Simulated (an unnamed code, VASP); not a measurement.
# GeSe in two plane-wave programs, part 2 of 2

Wanted: the spread between two codes on one cell, functional and k mesh. The structure shown is the end of the unnamed-code relaxation below.

VASP 6.6.1 and the unnamed code.

So far. Step 3 (VASP: single point, PBE with D3(BJ), pair 1): The run ends at a pressure of 4.07 GPa, with forces up to 0.018 eV/Å.

## 5. The unnamed code: relaxation, PBE with D3(BJ)

Level of this step: the unnamed code beside VASP: Kohn-Sham DFT, plane waves, PBE with D3(BJ) (unnamed code).

This run makes the geometry at which the two programs are then compared. The cell compared in this pair holds 154.07 Å³, against 164.08 Å³ for the pair before.

The structure compared here is the end of the unnamed-code relaxation.

File input.yaml:

```yaml
crystal:
  lattice:
    - [10.9723730628, 0.0, 0.0]
    - [0.0, 3.8797319083, 0.0]
    - [0.0, 0.0, 4.4208820076]
  atoms:
    - { symbol: Se, position: [0.8547563427, 0.25, 0.4979751915] }
    - { symbol: Se, position: [0.1452436573, 0.75, 0.5020248085] }
    - { symbol: Se, position: [0.6452436573, 0.75, -0.0020248085] }
    - { symbol: Se, position: [0.3547563427, 0.25, 0.0020248085] }
    - { symbol: Ge, position: [0.1236142818, 0.25, 0.1132236293] }
    - { symbol: Ge, position: [0.8763857182, 0.75, 0.8867763707] }
    - { symbol: Ge, position: [0.3763857182, 0.75, 0.6132236293] }
    - { symbol: Ge, position: [0.6236142818, 0.25, 0.3867763707] }
kpoints:
  mp_grid: { grid: [3, 7, 6] }
scf:
  occupations: { method: fermi_dirac, width: 0.02 }
hamiltonian:
  xc: pbe
  pseudopotentials: { kind: paw, paw: { folder: soft_1 } }
  dispersion: d3bj
basis:
  ecutwfc: 600
output:
  forces: true
  stress: true
relax:
  f_tol: 0.005
  max_steps: 70
  cell: { stress_tol: 0.02, p_target: 8 }
```

Started as:

```
$ dft run input.yaml --threads 4 --pin off --max-ram 10240MiB --backend cpu --events-out ev --progress --plain --runs-dir out
```

Numbers of over 12 decimals in the logs are rounded to 6 here.

The program printed:

```text
[...]
Crystal: 8 atoms, lattice volume = 188.196 Å³
Basis set: ecut = 600 eV, 6281 PW (Γ), exchange–correlation on 180×64×72 points (8 copies of the dense FFT grid, shifted against one another)
Bands: 72, of which v1, the nominal top of the filled ones, is band 60 counted from 1 (59 counted from 0)
Symmetry: 8 space group operations
[...]
k-points: 32 of 126
[...]
atoms:
    - { symbol: Se, position: [0.858537, 0.25, 0.488972] }
    - { symbol: Se, position: [0.141463, 0.750000, 0.511028] }
    - { symbol: Se, position: [0.641463, 0.750000, -0.011028] }
    - { symbol: Se, position: [0.358537, 0.25, 0.011028] }
    - { symbol: Ge, position: [0.113490, 0.25, 0.078072] }
    - { symbol: Ge, position: [0.886510, 0.750000, 0.921928] }
    - { symbol: Ge, position: [0.386510, 0.750000, 0.578072] }
    - { symbol: Ge, position: [0.613490, 0.25, 0.421928] }
[key lines of the parts left out:]
SCF converged after 9 iterations
Free energy (F): -39060.236105 eV
Fermi energy:    11.176382 eV
P = ⅓ Tr σ = 8.0023 GPa (80.023 kbar)
```

Run time: 95 s. Hardware: 4 threads of Arm Neoverse V1, shared host; peak memory 1.1 GiB.

## 6. VASP: single point, PBE with D3(BJ), pair 2

The same cell, functional, mesh and smearing now go to VASP, with its own data sets.

File INCAR:

```
SYSTEM = GeSe
PREC = Accurate
ENCUT = 500
EDIFF = 1E-06
NELM = 120
ISMEAR = -1
SIGMA = 0.02
LREAL = .FALSE.
ALGO = Normal
GGA = PE
IVDW = 12
NBANDS = 49
LORBIT = 11
LWAVE = .FALSE.
LCHARG = .FALSE.
ISIF = 2
LASPH = .TRUE.
GGA_COMPAT = .FALSE.
KPAR = 2
```

File POSCAR:

```
GeSe
1.0
   10.3205872799      0.0000000000      0.0000000000
    0.0000000000      3.7664735850      0.0000000000
    0.0000000000      0.0000000000      3.9635918529
Se Ge
4 4
Direct
    0.8585371906      0.2500000000      0.4889719374
    0.1414628094      0.7500000000      0.5110280626
    0.6414628094      0.7500000000      0.9889719374
    0.3585371906      0.2500000000      0.0110280626
    0.1134900684      0.2500000000      0.0780715538
    0.8865099316      0.7500000000      0.9219284462
    0.3865099316      0.7500000000      0.5780715538
    0.6134900684      0.2500000000      0.4219284462
```

File KPOINTS:

```
Automatic mesh
0
Gamma
3 7 6
0 0 0
```

Potentials, in the order of the species: Se and Ge_d (PBE family, release 64).

Started as:

```
$ mpirun -np 2 vasp_std
```

The program printed:

```text
[... set-up lines as in an earlier step ...]
 entering main loop
       N       E                     dE             d eps       ncg     rms          rms(c)
DAV:   1     0.927690182306E+03    0.92769E+03   -0.34982E+04  3887   0.367E+03
DAV:   2     0.154519804042E+03   -0.77317E+03   -0.74216E+03  3136   0.992E+02
DAV:   3    -0.175984134944E+02   -0.17212E+03   -0.16372E+03  3510   0.233E+02
DAV:   4    -0.325629974091E+02   -0.14965E+02   -0.14420E+02  3819   0.723E+01
[...]
DAV:  11    -0.327702783514E+02   -0.15322E-04   -0.25513E-05  4315   0.375E-02    0.747E-03
DAV:  12    -0.327702769142E+02    0.14372E-05   -0.57622E-06  3495   0.170E-02    0.257E-03
DAV:  13    -0.327702768268E+02    0.87459E-07   -0.83400E-07  2266   0.540E-03
   1 F= -.35962137E+02 E0= -.35961751E+02  d E =-.770987E-03
```

Parts of OUTCAR (step 6):

```text
 Edisp (eV)   -3.19186

  Total       7.80965     7.77495     7.75926     0.00000     0.00000     0.00000
  in kB      81.21080    80.85002    80.68677     0.00000     0.00000     0.00000
  external pressure =       80.92 kB  Pullay stress =        0.00 kB

 POSITION                                       TOTAL-FORCE (eV/Angst)
 -----------------------------------------------------------------------------------
      8.86061      0.94162      1.93809         0.009783     -0.000000     -0.006087
      1.45998      2.82486      2.02551        -0.009783      0.000000      0.006087
      6.62027      2.82486      3.91988        -0.009783     -0.000000     -0.006087
      3.70031      0.94162      0.04371         0.009783      0.000000      0.006087
      1.17128      0.94162      0.30944        -0.014786      0.000000     -0.007776
      9.14930      2.82486      3.65415         0.014786     -0.000000      0.007776
      3.98901      2.82486      2.29124         0.014786     -0.000000     -0.007776
      6.33158      0.94162      1.67235        -0.014786      0.000000      0.007776
 -----------------------------------------------------------------------------------
    total drift:                               -0.000000     -0.000000      0.000000

  FREE ENERGIE OF THE ION-ELECTRON SYSTEM (eV)
  ---------------------------------------------------
  free  energy   TOTEN  =       -35.9621369366 eV

  energy  without entropy=      -35.9613659493  energy(sigma->0) =      -35.96175144

[... 1 part as in an earlier step ...]

[... 2 further parts left out ...]
[key lines of the parts left out:]
E-fermi :   6.3681
```

The run ends at a pressure of 8.09 GPa, with forces up to 0.017 eV/Å.

## 7. Side by side

What differs besides the data sets and the points named for the pairs above, as far as they apply: the data sets hold 120 valence electrons in the unnamed code (on its PAW soft_1 files) and 80 in VASP. Total energies have different zeros and are not compared.

The two programs side by side:

```
      quantity  unnamed  VASP  difference
pressure (GPa)    8.00  8.09       -0.09
```

The largest component of a force difference here is 14 meV/Å.

## 8. The unnamed code: relaxation, PBE with D3(BJ)

This run makes the geometry at which the two programs are then compared. The cell compared in this pair holds 182.97 Å³, against 154.07 Å³ for the pair before.

The structure compared here is the end of the unnamed-code relaxation.

Edit input.yaml of step 5 so:

```diff
@@ -30,2 +30,2 @@
   max_steps: 70
-  cell: { stress_tol: 0.02, p_target: 8 }
+  cell: { stress_tol: 0.02, p_target: 2 }
```

Started as:

```
$ dft run input.yaml --threads 4 --pin off --max-ram 10240MiB --backend cpu --events-out ev --progress --plain --runs-dir out
```

The program printed:

```text
[...]
Crystal: 8 atoms, lattice volume = 188.196 Å³
Basis set: ecut = 600 eV, 6281 PW (Γ), exchange–correlation on 180×64×72 points (8 copies of the dense FFT grid, shifted against one another)
Bands: 72, of which v1, the nominal top of the filled ones, is band 60 counted from 1 (59 counted from 0)
Symmetry: 8 space group operations
[...]
k-points: 32 of 126
[...]
- { symbol: Se, position: [0.855913, 0.250000, 0.498450] }
    - { symbol: Se, position: [0.144087, 0.750000, 0.501550] }
    - { symbol: Se, position: [0.644087, 0.750000, -0.00154955] }
    - { symbol: Se, position: [0.355913, 0.250000, 0.00154955] }
    - { symbol: Ge, position: [0.122636, 0.250000, 0.108569] }
    - { symbol: Ge, position: [0.877364, 0.750000, 0.891431] }
    - { symbol: Ge, position: [0.377364, 0.750000, 0.608569] }
    - { symbol: Ge, position: [0.622636, 0.250000, 0.391431] }
[key lines of the parts left out:]
SCF converged after 5 iterations
Free energy (F): -39060.947942 eV
Fermi energy:    8.829210 eV
P = ⅓ Tr σ = 1.9980 GPa (19.980 kbar)
```

Together with a second run for the bands (not shown), it took 2.2 min on 4 threads of Arm Neoverse V1, shared host.

## 9. VASP: single point, PBE with D3(BJ), pair 3

The same cell, functional, mesh and smearing now go to VASP, with its own data sets.

Edit INCAR of step 6 so:

```diff
@@ -18,2 +18,3 @@
 GGA_COMPAT = .FALSE.
+EFERMI = MIDGAP
 KPAR = 2
```

File POSCAR:

```
GeSe
1.0
   10.8488074054      0.0000000000      0.0000000000
    0.0000000000      3.8663089515      0.0000000000
    0.0000000000      0.0000000000      4.3620386867
Se Ge
4 4
Direct
    0.8559129777      0.2500000000      0.4984504546
    0.1440870223      0.7500000000      0.5015495454
    0.6440870223      0.7500000000      0.9984504546
    0.3559129777      0.2500000000      0.0015495454
    0.1226356481      0.2500000000      0.1085687841
    0.8773643519      0.7500000000      0.8914312159
    0.3773643519      0.7500000000      0.6085687841
    0.6226356481      0.2500000000      0.3914312159
```

KPOINTS is that of step 6.

Started as:

```
$ mpirun -np 2 vasp_std
```

The program printed:

```text
[... set-up lines as in an earlier step ...]
 entering main loop
       N       E                     dE             d eps       ncg     rms          rms(c)
DAV:   1     0.897542516597E+03    0.89754E+03   -0.35663E+04  3933   0.339E+03
DAV:   2     0.143842926733E+03   -0.75370E+03   -0.72323E+03  3136   0.958E+02
DAV:   3    -0.200470512531E+02   -0.16389E+03   -0.15696E+03  3618   0.225E+02
DAV:   4    -0.337261172991E+02   -0.13679E+02   -0.13366E+02  3797   0.707E+01
[...]
DAV:  11    -0.338059344963E+02   -0.30500E-04   -0.57513E-05  4054   0.516E-02    0.121E-02
DAV:  12    -0.338059296825E+02    0.48138E-05   -0.13096E-05  3371   0.199E-02    0.341E-03
DAV:  13    -0.338059299945E+02   -0.31204E-06   -0.24622E-06  2700   0.927E-03
   1 F= -.36682640E+02 E0= -.36682640E+02  d E =-.284862E-08
```

Hardware: 2 MPI ranks of Intel Xeon Platinum 8375C at 2.90GHz (Ice Lake), shared host.

Parts of OUTCAR (step 9):

```text
 Edisp (eV)   -2.87671

  Total       2.33560     2.29987     2.29992     0.00000     0.00000     0.00000
  in kB      20.45224    20.13939    20.13985     0.00000     0.00000     0.00000
  external pressure =       20.24 kB  Pullay stress =        0.00 kB

 POSITION                                       TOTAL-FORCE (eV/Angst)
 -----------------------------------------------------------------------------------
      9.28564      0.96658      2.17426         0.011295      0.000000     -0.010757
      1.56317      2.89973      2.18778        -0.011295     -0.000000      0.010757
      6.98758      2.89973      4.35528        -0.011295      0.000000     -0.010757
      3.86123      0.96658      0.00676         0.011295     -0.000000      0.010757
      1.33045      0.96658      0.47358        -0.014677      0.000000     -0.011376
      9.51836      2.89973      3.88846         0.014677     -0.000000      0.011376
      4.09395      2.89973      2.65460         0.014677      0.000000     -0.011376
      6.75485      0.96658      1.70744        -0.014677     -0.000000      0.011376
 -----------------------------------------------------------------------------------
    total drift:                               -0.000000     -0.000000      0.000000

  FREE ENERGIE OF THE ION-ELECTRON SYSTEM (eV)
  ---------------------------------------------------
  free  energy   TOTEN  =       -36.6826402081 eV

  energy  without entropy=      -36.6826402053  energy(sigma->0) =      -36.68264021

[... 1 part as in an earlier step ...]

[... 2 further parts left out ...]
[key lines of the parts left out:]
E-fermi :   4.7743
```

The run ends at a pressure of 2.02 GPa, with forces up to 0.019 eV/Å.

## 10. Side by side

What differs besides the data sets and the points named for the pairs above, as far as they apply: the data sets hold 120 valence electrons in the unnamed code (on its PAW soft_1 files) and 80 in VASP. Total energies have different zeros and are not compared.

The two programs side by side:

```
              quantity  unnamed  VASP  difference
        pressure (GPa)    2.00   2.02       -0.03
gap on the k mesh (eV)   0.630  0.622      +0.008
```

The largest component of a force difference here is 15 meV/Å. A gap on the mesh is an upper bound, since the band edges may lie between its points.

## 11. Outcome

```json
{
 "difference in gap on the k mesh (single point, PBE with D3(BJ), pair 1)": "0.0081 eV",
 "r.m.s. force difference (single point, PBE with D3(BJ), pair 1)": "9.4 meV/Å",
 "difference in pressure (single point, PBE with D3(BJ), pair 2)": "-0.089 GPa",
 "r.m.s. force difference (single point, PBE with D3(BJ), pair 2)": "9 meV/Å",
 "difference in gap on the k mesh (single point, PBE with D3(BJ), pair 3)": "0.0075 eV",
 "r.m.s. force difference (single point, PBE with D3(BJ), pair 3)": "9.7 meV/Å"
}
```

In words: The r.m.s. force difference is 9.7 meV/Å (single point, PBE with D3(BJ), pair 3), within the 12 meV/Å picked in this series as the mark of a large difference. The data sets hold unlike numbers of valence electrons (120 in the unnamed code and 80 in VASP), so part of the differences may come from the potentials. Such differences can come from data sets, numerical settings and the points named under the comparisons, not from the functional's error against experiment.

[Lines on the potential files, build, host, timing and source positions are cut from VASP's logs without a mark.]

[Logs are printed without paths, hosts, clocks, repeated set-up lines and the standing remarks that a program may print on its own settings, such as how far it seeks lower states.]

[Hosts, paths, dates, database ids (printed as entryN), source tags and the programs' standing remarks are cut or masked in the printed files.]

[VASP runs that did not converge can be left out without a line of their own.]
